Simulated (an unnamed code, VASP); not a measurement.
# PbF2 (Fluorocronite): VASP beside the unnamed code, part 2 of 2

Aim: how closely do two programs agree when they are given the same cell, functional and k mesh?

VASP 6.6.1 and the unnamed code.

So far. Step 2 (VASP: band structure, PBE): The run ends at a pressure of 1.13 GPa.

The database entry behind the starting cell differs from later determinations by our own check (about 0.2 % short, mineral), so it need not match the best structure at ambient conditions.

## (6) VASP: band structure, r2SCAN

Level of this step: r2SCAN; plane waves and PAW (Pb_d, F) (VASP).

The same path points are solved in both programs, so levels can be compared one by one.

INCAR reads:

```
SYSTEM = PbF2
PREC = Accurate
ENCUT = 460
EDIFF = 1E-06
NELM = 100
ISMEAR = 0
SIGMA = 0.03
LREAL = .FALSE.
ALGO = Normal
METAGGA = R2SCAN
LASPH = .TRUE.
NBANDS = 27
LORBIT = 11
LWAVE = .FALSE.
LCHARG = .FALSE.
KPAR = 4
```

POSCAR reads:

```
PbF2
1.0
    0.0000000000      2.9653000000      2.9653000000
    2.9653000000      0.0000000000      2.9653000000
    2.9653000000      2.9653000000      0.0000000000
Pb F
1 2
Direct
    0.0000000000      0.0000000000      0.0000000000
    0.7500000000      0.7500000000      0.7500000000
    0.2500000000      0.2500000000      0.2500000000
```

KPOINTS reads:

```
Automatic mesh
0
Gamma
6 6 6
0 0 0
```

KPOINTS_OPT reads:

```
Line mode
10
Line-mode
Reciprocal
  0.00000000   0.00000000   0.00000000 GAMMA
  0.50000000   0.00000000   0.50000000 X

  0.50000000   0.00000000   0.50000000 X
  0.50000000   0.25000000   0.75000000 W

  0.50000000   0.25000000   0.75000000 W
  0.37500000   0.37500000   0.75000000 K

  0.37500000   0.37500000   0.75000000 K
  0.00000000   0.00000000   0.00000000 GAMMA

  0.00000000   0.00000000   0.00000000 GAMMA
  0.50000000   0.50000000   0.50000000 L

  0.50000000   0.50000000   0.50000000 L
  0.62500000   0.25000000   0.62500000 U

  0.62500000   0.25000000   0.62500000 U
  0.50000000   0.25000000   0.75000000 W

  0.50000000   0.25000000   0.75000000 W
  0.50000000   0.50000000   0.50000000 L

  0.50000000   0.50000000   0.50000000 L
  0.37500000   0.37500000   0.75000000 K

  0.62500000   0.25000000   0.62500000 U
  0.50000000   0.00000000   0.50000000 X
```

PAW data sets: Pb_d and F (PBE family, release 64).

Run with:

```
> mpirun -np 4 vasp_std
```

Numbers of over 12 decimals in the logs are rounded to 6 here.

Log:

```text
[banner, memory and clock lines left out]
running    4 mpi-ranks, on    1 nodes
[...]
|                                                                             |
|               ----> ADVICE to this user running VASP <----                  |
|                                                                             |
|     You enforced a specific xc type in the INCAR file but a different       |
|     [... a line on the potential file left out ...]
|     I HOPE YOU KNOW WHAT YOU ARE DOING!                                     |
|                                                                             |

 LDA part: xc-table for (None), standard interpolation
 POSCAR, INCAR and KPOINTS ok, starting setup
[...]
entering main loop
       N       E                     dE             d eps       ncg     rms          rms(c)
DAV:   1     0.204353108802E+03    0.20435E+03   -0.13273E+04   896   0.110E+03
DAV:   2    -0.587324389682E+02   -0.26309E+03   -0.24329E+03   951   0.335E+02
[...]
1 F= -.70170623E+02 E0= -.70170623E+02  d E =-.787097E-37
 Start KPOINTS_OPT (optional k-point list driver)
k-point batch [1-16\100]
       N       E                     dE             ncg
DAV:   1     0.109501024283E+04   -0.90746E+04      888
DAV:   2    -0.330447585459E+04   -0.43995E+04      935
DAV:   3    -0.371222450112E+04   -0.40775E+03     1008
DAV:   4    -0.372260137236E+04   -0.10377E+02     1056
DAV:   5    -0.372292428804E+04   -0.32292E+00     1188
DAV:   6    -0.372293493537E+04   -0.10647E-01     1098
DAV:   7    -0.372293543708E+04   -0.50171E-03     1249
DAV:   8    -0.372293545021E+04   -0.13130E-04      919
DAV:   9    -0.372293545030E+04   -0.85196E-07      695
[...]
k-point batch [97-100\100]
       N       E                     dE             ncg
DAV:   1     0.109263647668E+05   -0.34511E+04      227
DAV:   2     0.986802665555E+04   -0.10583E+04      235
DAV:   3     0.976774634831E+04   -0.10028E+03      243
DAV:   4     0.976526175769E+04   -0.24846E+01      304
DAV:   5     0.976518707021E+04   -0.74687E-01      293
DAV:   6     0.976518441835E+04   -0.26519E-02      304
DAV:   7     0.976518419448E+04   -0.22388E-03      312
DAV:   8     0.976518419162E+04   -0.28597E-05      288
DAV:   9     0.976518419160E+04   -0.15814E-07      184
```

OUTCAR, selected parts (step 6):

```text
  Total       -0.5517224     -0.5517224     -0.5517224      0.0000000     -0.0000000      0.0000000
  in kB      -16.9509999    -16.9509999    -16.9509999      0.0000000     -0.0000000      0.0000000
  external PRESSURE =     -16.9509999 kB  Pullay stress =       0.0000000 kB

 POSITION                                       TOTAL-FORCE (eV/Angst)
 -----------------------------------------------------------------------------------
      0.00000      0.00000      0.00000        -0.000000      0.000000      0.000000
      4.44795      4.44795      4.44795        -0.000000     -0.000000     -0.000000
      1.48265      1.48265      1.48265         0.000000     -0.000000      0.000000
 -----------------------------------------------------------------------------------
    total drift:                                0.000000     -0.000000      0.000000

  FREE ENERGIE OF THE ION-ELECTRON SYSTEM (eV)
  ---------------------------------------------------
  free  energy   TOTEN  =       -70.1706228006 eV

  energy  without entropy=      -70.1706228006  energy(sigma->0) =      -70.17062280

[... 2 parts as in an earlier step ...]

[... 1 further part left out ...]
[key lines of the parts left out:]
E-fermi :   1.7244
```

The PAW data sets were made with PBE, which is usual practice but a small mismatch for other functionals.

## (7) the unnamed code: band structure, r2SCAN

The same cell, functional, mesh and smearing now go to the unnamed code, which takes its cutoff from its data sets.

input.yaml reads:

```yaml
crystal:
  lattice:
    - [0.0, 2.9653, 2.9653]
    - [2.9653, 0.0, 2.9653]
    - [2.9653, 2.9653, 0.0]
  atoms:
    - { symbol: Pb, position: [0.0, 0.0, 0.0] }
    - { symbol: F, position: [0.75, 0.75, 0.75] }
    - { symbol: F, position: [0.25, 0.25, 0.25] }
hamiltonian:
  xc: r2scan
  pseudopotentials: { kind: paw }
kpoints:
  mp_grid: { grid: [6, 6, 6] }
  band_path:
    path:
      - [0.0, 0.0, 0.0]
      - [0.16667, 0.0, 0.16667]
      - [0.33333, 0.0, 0.33333]
      - [0.5, 0.0, 0.5]
      - [0.5, 0.08333, 0.58333]
      - [0.5, 0.19444, 0.69444]
      - [0.5, 0.25, 0.75]
      - [0.45833, 0.29167, 0.75]
      - [0.40278, 0.34722, 0.75]
      - [0.375, 0.375, 0.75]
      - [0.20833, 0.20833, 0.41667]
      - [0.08333, 0.08333, 0.16667]
      - [0.0, 0.0, 0.0]
      - [0.22222, 0.22222, 0.22222]
      - [0.38889, 0.38889, 0.38889]
      - [0.51389, 0.47222, 0.51389]
      - [0.55556, 0.38889, 0.55556]
      - [0.61111, 0.27778, 0.61111]
      - [0.61111, 0.25, 0.63889]
      - [0.56944, 0.25, 0.68056]
      - [0.51389, 0.25, 0.73611]
      - [0.5, 0.27778, 0.72222]
      - [0.5, 0.38889, 0.61111]
      - [0.5, 0.47222, 0.52778]
      - [0.48611, 0.48611, 0.52778]
      - [0.43056, 0.43056, 0.63889]
      - [0.38889, 0.38889, 0.72222]
      - [0.59722, 0.19444, 0.59722]
      - [0.55556, 0.11111, 0.55556]
      - [0.5, 0.0, 0.5]
    npoints: 1
scf:
  occupations: { method: gaussian, width: 0.03 }
  n_extra_bands: 7
output:
  forces: true
  stress: true
  eigenvalues: true
```

Run with:

```
> dft run input.yaml --threads 2 --pin off --max-ram 4608MiB --backend cpu --events-out ev --progress --plain --runs-dir out
```

Log:

```text
[...]
Crystal: 3 atoms, lattice volume = 52.148 Å³
Basis set: ecut = 500 eV, 1363 PW (Γ), exchange–correlation on 128×128×128 points (64 copies of the dense FFT grid, shifted against one another)
Bands: 21, of which v1, the nominal top of the filled ones, is band 14 counted from 1 (13 counted from 0)
Symmetry: 48 space group operations
[...]
k-points: 16 of 216
[...]
k-point 0: bands = [... 10 lower, 1.9711, 2.4784, 2.4784, 2.4784, 11.9269, 11.9269, 11.9269, 15.3113, ... 3 higher]
  k-point 1: bands = [... 10 lower, 1.9257, 2.4338, 2.4338, 3.1788, 11.0142, 12.1522, 12.1522, 16.8232, ... 3 higher]
  k-point 2: bands = [... 10 lower, 1.8377, 2.3443, 2.3443, 4.1487, 10.2024, 12.6173, 12.6173, 18.0655, ... 3 higher]
  k-point 15: bands = [... 10 lower, 2.3029, 2.8347, 2.9434, 4.5899, 10.3848, 12.0606, 12.5736, 14.7515, ... 3 higher]
[key lines of the parts left out:]
SCF converged after 7 iterations
Free energy (F): -13542.237740 eV
Fermi energy:    7.075601 eV
P = ⅓ Tr σ = -0.3622 GPa (-3.622 kbar)
```

Elapsed: 5.1 s, on 2 threads of Arm Neoverse N1, shared host; peak memory 0.44 GiB.

## (8) Differences

What differs besides the data sets and the points named for the pairs above, as far as they apply: VASP keeps PBE cores, the unnamed code makes them for the functional; the cutoff is 500 eV in the unnamed code and 460 eV in VASP. Total energies have different zeros and are not compared.

Compared:

| quantity | unnamed code | VASP | difference |
| --- | --- | --- | --- |
| pressure (GPa) | -0.36 | -1.70 | +1.33 |
| gap over the path points (eV) | 4.933 | 4.935 | -0.002 |

Levels at points of the path, from each program's valence-band top (eV; 4 filled, then empty):

| k (reciprocal lattice) | unnamed code | VASP |
| --- | --- | --- |
| 0.000 0.000 0.000 | -2.65 -2.15 -2.15 -2.15 7.30 7.30 7.30 | -2.64 -2.13 -2.13 -2.13 7.30 7.30 7.30 |
| 0.167 0.000 0.167 | -2.44 -2.01 -2.01 -1.51 6.11 7.62 7.62 | -2.42 -1.99 -1.99 -1.50 6.11 7.62 7.62 |
| 0.333 0.000 0.333 | -1.98 -1.82 -1.82 -0.56 5.10 8.19 8.19 | -1.96 -1.80 -1.80 -0.56 5.10 8.20 8.20 |
| 0.500 0.000 0.500 | -1.74 -1.74 -1.74 -0.14 4.93 8.44 8.44 | -1.72 -1.72 -1.72 -0.14 4.93 8.45 8.45 |
| 0.500 0.083 0.583 | -1.90 -1.77 -1.70 -0.11 5.16 8.15 8.20 | -1.89 -1.75 -1.69 -0.11 5.16 8.15 8.21 |
| 0.500 0.194 0.694 | -2.49 -1.79 -1.68 -0.02 6.02 7.15 7.90 | -2.47 -1.77 -1.66 -0.02 6.02 7.16 7.91 |
| 0.500 0.250 0.750 | -2.83 -1.80 -1.67 0.00 6.57 6.57 7.86 | -2.81 -1.78 -1.65 0.00 6.58 6.58 7.87 |
| 0.458 0.292 0.750 | -2.57 -1.81 -1.69 -0.01 6.18 6.92 7.97 | -2.56 -1.79 -1.67 -0.01 6.19 6.93 7.98 |
| 0.403 0.347 0.750 | -2.28 -1.86 -1.74 -0.03 5.87 7.08 8.36 | -2.26 -1.84 -1.72 -0.03 5.87 7.09 8.36 |
| 0.375 0.375 0.750 | -2.22 -1.89 -1.74 -0.04 5.83 7.10 8.44 | -2.21 -1.87 -1.73 -0.04 5.83 7.10 8.45 |

Among the levels compared (up to four filled and three empty ones at each point), filled levels agree within 20 meV and empty ones within 11 meV. The unnamed code's pressure holds a Pulay correction of 0.08 GPa; VASP's holds none.

## (9) What moves the difference

The difference is large enough to ask for its cause, so further runs change the set-up of one program at a time, as the table lists.

| run | difference in pressure (GPa) |
| --- | --- |
| as above | 1.3 |
| cores kept as stored, as VASP does | 1.4 |
| unnamed code's all-electron LAPW method | 1.3 |
| unnamed code's larger PAW set (cutoff 1300 eV) | 1.3 |
| norm-conserving potentials (cutoff 1250 eV) | 1.1 |

Wall times of the further runs, in the table's order: the unnamed code 5.1 s, the unnamed code 22 s, the unnamed code 22 s and the unnamed code 18 s, on 2 threads of Arm Neoverse N1, shared host.

## (10) VASP: band structure, r2SCAN, spin-orbit coupling

Levels along a path test the potential and the projectors away from the mesh points.

Changes to INCAR since step 6:

```diff
@@ -11,3 +11,7 @@
 LASPH = .TRUE.
-NBANDS = 27
+LNONCOLLINEAR = .TRUE.
+MAGMOM = 0 0 0 0 0 0 0 0 0
+NBANDS = 40
+GGA_COMPAT = .FALSE.
+LSORBIT = .TRUE.
 LORBIT = 11
```

POSCAR is that of step 6.

KPOINTS is that of step 6.

KPOINTS_OPT is that of step 6.

Run with:

```
> mpirun -np 4 vasp_ncl
```

Log:

```text
[banner, memory and clock lines left out]
running    4 mpi-ranks, on    1 nodes
[...]
[... a notice as in an earlier step ...]

 LDA part: xc-table for (None), standard interpolation
 POSCAR, INCAR and KPOINTS ok, starting setup
[...]
entering main loop
       N       E                     dE             d eps       ncg     rms          rms(c)
DAV:   1     0.299011329801E+03    0.29901E+03   -0.13096E+04  1280   0.152E+03
DAV:   2    -0.329477108163E+02   -0.33196E+03   -0.30888E+03  1376   0.462E+02
DAV:   3    -0.784377558092E+02   -0.45490E+02   -0.44553E+02  1520   0.195E+02
DAV:   4    -0.803562905150E+02   -0.19185E+01   -0.19157E+01  1536   0.435E+01
[...]
DAV:  14    -0.704278370721E+02    0.69677E-05   -0.98727E-05  1448   0.100E-01    0.131E-02
DAV:  15    -0.704278348332E+02    0.22389E-05   -0.70896E-06  1472   0.264E-02    0.604E-03
DAV:  16    -0.704278343391E+02    0.49404E-06   -0.13969E-06  1168   0.114E-02
   1 F= -.70427834E+02 E0= -.70427834E+02  d E =-.893649E-21  mag=    -0.0000     0.0000    -0.0000
 Start KPOINTS_OPT (optional k-point list driver)
k-point batch [1-16\100]
       N       E                     dE             ncg
DAV:   1     0.219315185060E+04   -0.69410E+04     1296
DAV:   2    -0.296391753087E+04   -0.51571E+04     1400
DAV:   3    -0.369790816438E+04   -0.73399E+03     1480
DAV:   4    -0.372975818574E+04   -0.31850E+02     1504
DAV:   5    -0.373099240537E+04   -0.12342E+01     1752
DAV:   6    -0.373103757846E+04   -0.45173E-01     1664
DAV:   7    -0.373103880986E+04   -0.12314E-02     1800
DAV:   8    -0.373103882098E+04   -0.11117E-04     1608
DAV:   9    -0.373103882114E+04   -0.16481E-06      952
[...]
k-point batch [97-100\100]
       N       E                     dE             ncg
DAV:   1     0.109634540102E+05   -0.29645E+04      320
DAV:   2     0.969554048011E+04   -0.12679E+04      344
DAV:   3     0.951471173162E+04   -0.18083E+03      392
DAV:   4     0.950713639915E+04   -0.75753E+01      352
DAV:   5     0.950683298839E+04   -0.30341E+00      464
DAV:   6     0.950682405084E+04   -0.89376E-02      400
DAV:   7     0.950682378522E+04   -0.26562E-03      480
DAV:   8     0.950682378309E+04   -0.21314E-05      352
DAV:   9     0.950682378304E+04   -0.45027E-07      256
```

Parts of OUTCAR (step 10):

```text
  Total       -0.5527036     -0.5527036     -0.5527036      0.0000000     -0.0000000      0.0000000
  in kB      -16.9811437    -16.9811437    -16.9811437      0.0000000     -0.0000000      0.0000000
  external PRESSURE =     -16.9811437 kB  Pullay stress =       0.0000000 kB

 POSITION                                       TOTAL-FORCE (eV/Angst)
 -----------------------------------------------------------------------------------
      0.00000      0.00000      0.00000        -0.000000      0.000000      0.000000
      4.44795      4.44795      4.44795        -0.000000     -0.000000     -0.000000
      1.48265      1.48265      1.48265         0.000000      0.000000      0.000000
 -----------------------------------------------------------------------------------
    total drift:                                0.000000      0.000000      0.000000

  FREE ENERGIE OF THE ION-ELECTRON SYSTEM (eV)
  ---------------------------------------------------
  free  energy   TOTEN  =       -70.4278343391 eV

  energy  without entropy=      -70.4278343391  energy(sigma->0) =      -70.42783434

 magnetization (x)
# of ion       s       p       d       tot
------------------------------------------
    1        0.000   0.000   0.000   0.000
    2        0.000   0.000   0.000   0.000
    3       -0.000   0.000   0.000   0.000
--------------------------------------------------
tot          0.000   0.000   0.000   0.000

 magnetization (y)
# of ion       s       p       d       tot
------------------------------------------
    1        0.000   0.000   0.000   0.000
    2        0.000   0.000   0.000   0.000
    3        0.000   0.000   0.000   0.000
--------------------------------------------------
tot          0.000   0.000   0.000   0.000

 magnetization (z)
# of ion       s       p       d       tot
------------------------------------------
    1        0.000  -0.000   0.000   0.000
    2        0.000   0.000   0.000   0.000
    3        0.000   0.000   0.000   0.000
--------------------------------------------------
tot          0.000   0.000   0.000   0.000

[... 1 part as in an earlier step ...]

[... 2 further parts left out ...]
[key lines of the parts left out:]
E-fermi :   1.6355
```

VASP adds spin-orbit coupling inside the spheres on scalar-relativistic partial waves, which describe the 6p1/2 states imperfectly, so such gaps can be off by a tenth of an eV or more.

## (11) the unnamed code: band structure, r2SCAN, spin-orbit coupling

The same cell, functional, mesh and smearing now go to the unnamed code, which takes its cutoff from its data sets.

Changes to input.yaml since step 7:

```diff
@@ -11,3 +11,6 @@
   xc: r2scan
-  pseudopotentials: { kind: paw }
+  pseudopotentials: { kind: paw_fr }
+magnetization:
+  noncollinear: true
+  spin_orbit: true
 kpoints:
@@ -49,3 +52,3 @@
   occupations: { method: gaussian, width: 0.03 }
-  n_extra_bands: 7
+  n_extra_bands: 14
 output:
```

Run with:

```
> dft run input.yaml --threads 2 --pin off --max-ram 4608MiB --backend cpu --events-out ev --progress --plain --runs-dir out
```

Log:

```text
[...]
non-collinear run that drives no moment, with spin-orbit: no starting moment large enough to seed its density (crystal.atoms[].spin), no starting occupations that ask for one, no magnetisation constraint and no magnetic field, so the semilocal B_xc is pinned to zero
Crystal: 3 atoms, lattice volume = 52.148 Å³
[...]
k-point 1: bands = [... 24 lower, 2.4283, 2.4283, 3.1484, 3.1484, 10.0084, 10.0084, 11.9690, 11.9690, ... 10 higher]
  k-point 2: bands = [... 24 lower, 2.3175, 2.3175, 4.1261, 4.1261, 9.7090, 9.7090, 11.8940, 11.8940, ... 10 higher]
  k-point 15: bands = [... 24 lower, 2.9056, 2.9056, 4.5796, 4.5796, 9.7857, 9.7857, 11.9296, 11.9296, ... 10 higher]
[key lines of the parts left out:]
SCF converged after 7 iterations
Magnetization: |M| = 0.0000 μB,  M = (+0.0000, +0.0000, +0.0000) μB
Free energy (F): -13508.404291 eV
Fermi energy:    6.858974 eV
P = ⅓ Tr σ = -0.4824 GPa (-4.824 kbar)
```

The job ended after 30 s (2 threads; peak memory 0.6 GiB).

## (12) Comparison

What differs besides the data sets and the points named for the pairs above, as far as they apply: spin-orbit coupling enters by fully relativistic files in the unnamed code and inside the spheres in VASP. Total energies have different zeros and are not compared.

Compared:

| quantity | unnamed code | VASP | difference |
| --- | --- | --- | --- |
| pressure (GPa) | -0.48 | -1.70 | +1.22 |
| gap over the path points (eV) | 4.523 | 4.647 | -0.124 |

Levels at points of the path, from each program's valence-band top (eV; 8 filled, then empty):

| k (reciprocal lattice) | unnamed code | VASP |
| --- | --- | --- |
| 0.000 0.000 0.000 | -2.67 -2.67 -2.29 -2.29 -2.13 -2.13 -2.13 -2.13 5.50 5.50 7.97 7.97 7.97 7.97 | -2.64 -2.64 -2.24 -2.24 -2.10 -2.10 -2.10 -2.10 5.75 5.75 7.97 7.97 7.97 7.97 |
| 0.167 0.000 0.167 | -2.46 -2.46 -2.08 -2.08 -2.00 -2.00 -1.52 -1.52 5.28 5.28 7.31 7.31 8.27 8.27 | -2.43 -2.43 -2.04 -2.04 -1.97 -1.97 -1.50 -1.50 5.48 5.48 7.35 7.35 8.27 8.27 |
| 0.333 0.000 0.333 | -2.01 -2.01 -1.88 -1.88 -1.82 -1.82 -0.56 -0.56 4.67 4.67 7.51 7.51 8.80 8.80 | -1.98 -1.98 -1.84 -1.84 -1.78 -1.78 -0.56 -0.56 4.80 4.80 7.62 7.62 8.81 8.81 |
| 0.500 0.000 0.500 | -1.79 -1.79 -1.76 -1.76 -1.74 -1.74 -0.14 -0.14 4.52 4.52 7.80 7.80 9.03 9.03 | -1.76 -1.76 -1.73 -1.73 -1.70 -1.70 -0.14 -0.14 4.65 4.65 7.91 7.91 9.04 9.04 |
| 0.500 0.083 0.583 | -1.94 -1.94 -1.79 -1.79 -1.73 -1.73 -0.10 -0.10 4.72 4.72 7.65 7.65 8.61 8.61 | -1.90 -1.90 -1.76 -1.76 -1.70 -1.70 -0.10 -0.10 4.85 4.85 7.75 7.75 8.62 8.62 |
| 0.500 0.194 0.694 | -2.52 -2.52 -1.82 -1.82 -1.70 -1.70 -0.02 -0.02 5.32 5.32 7.20 7.20 8.07 8.07 | -2.49 -2.49 -1.79 -1.79 -1.67 -1.67 -0.02 -0.02 5.49 5.49 7.23 7.23 8.09 8.09 |
| 0.500 0.250 0.750 | -2.81 -2.81 -1.83 -1.83 -1.70 -1.70 0.00 0.00 5.47 5.47 7.07 7.07 8.00 8.00 | -2.79 -2.79 -1.79 -1.79 -1.67 -1.67 0.00 0.00 5.67 5.67 7.08 7.08 8.02 8.02 |
| 0.458 0.292 0.750 | -2.60 -2.60 -1.83 -1.83 -1.72 -1.72 -0.01 -0.01 5.40 5.40 7.09 7.09 8.11 8.11 | -2.57 -2.57 -1.80 -1.80 -1.69 -1.69 -0.01 -0.01 5.58 5.58 7.11 7.11 8.14 8.14 |
| 0.403 0.347 0.750 | -2.31 -2.31 -1.89 -1.89 -1.77 -1.77 -0.03 -0.03 5.24 5.24 7.11 7.11 8.46 8.46 | -2.28 -2.28 -1.86 -1.86 -1.73 -1.73 -0.03 -0.03 5.40 5.40 7.14 7.14 8.50 8.50 |
| 0.375 0.375 0.750 | -2.26 -2.26 -1.91 -1.91 -1.77 -1.77 -0.04 -0.04 5.21 5.21 7.11 7.11 8.53 8.53 | -2.23 -2.23 -1.88 -1.88 -1.74 -1.74 -0.04 -0.04 5.38 5.38 7.14 7.14 8.57 8.57 |

Among the levels compared (up to four filled and three empty ones at each point), filled levels agree within 42 meV and empty ones within 249 meV. The unnamed code's pressure holds a Pulay correction of 0.08 GPa; VASP's holds none.

## (13) What moves the difference

The difference is large enough to ask for its cause, so further runs change the set-up of one program at a time, as the table lists.

| run | difference in pressure (GPa) |
| --- | --- |
| as above | 1.2 |
| cores kept as stored, as VASP does | 1.2 |
| norm-conserving potentials (cutoff 1250 eV) | 1.1 |

Wall times of the further runs, in the table's order: the unnamed code 32 s and the unnamed code 2 min, on 2 threads of Arm Neoverse N1, shared host.

## (14) What came out

```json
{
 "difference in pressure (band structure, PBE)": "1.4 GPa",
 "difference in pressure (band structure, r2SCAN)": "1.3 GPa",
 "difference in pressure (band structure, r2SCAN, spin-orbit coupling)": "1.2 GPa",
 "difference in gap over the path points (band structure, r2SCAN, spin-orbit coupling)": "-0.12 eV"
}
```

**Reading.** The difference in gap over the path points is -0.12 eV (band structure, r2SCAN, spin-orbit coupling), beyond the 0.08 eV picked in this series as the mark of a large difference. For band structure, PBE: no further run halves the difference in pressure; only the unnamed code's side was varied, and the unnamed code's runs with other potentials lie closer to each other than to VASP, which for this quantity points to VASP's side; this was not tested here. The all-electron run, which needs no data set, lies 1.4 GPa from VASP and 0.010 GPa from the unnamed code's PAW result, so it sides with the unnamed code. For band structure, r2SCAN: no further run halves the difference in pressure; only the unnamed code's side was varied, and the unnamed code's runs with other potentials lie closer to each other than to VASP, which for this quantity points to VASP's side; this was not tested here. The all-electron run, which needs no data set, lies 1.3 GPa from VASP and 0.034 GPa from the unnamed code's PAW result, so it sides with the unnamed code. Also far apart in the band structure, r2SCAN, spin-orbit coupling pair: the difference in gap over the path points, -0.12 eV. 19 further runs on this material are not shown. How closely two codes agree says nothing of how well the functional describes the real material.

[Lines on the potential files, build, host, timing and source positions are cut from VASP's logs without a mark.]

[Logs are printed without paths, hosts, clocks, repeated set-up lines and the standing remarks that a program may print on its own settings, such as how far it seeks lower states.]

[Hosts, paths, dates, database ids (printed as entryN), source tags and the programs' standing remarks are cut or masked in the printed files.]
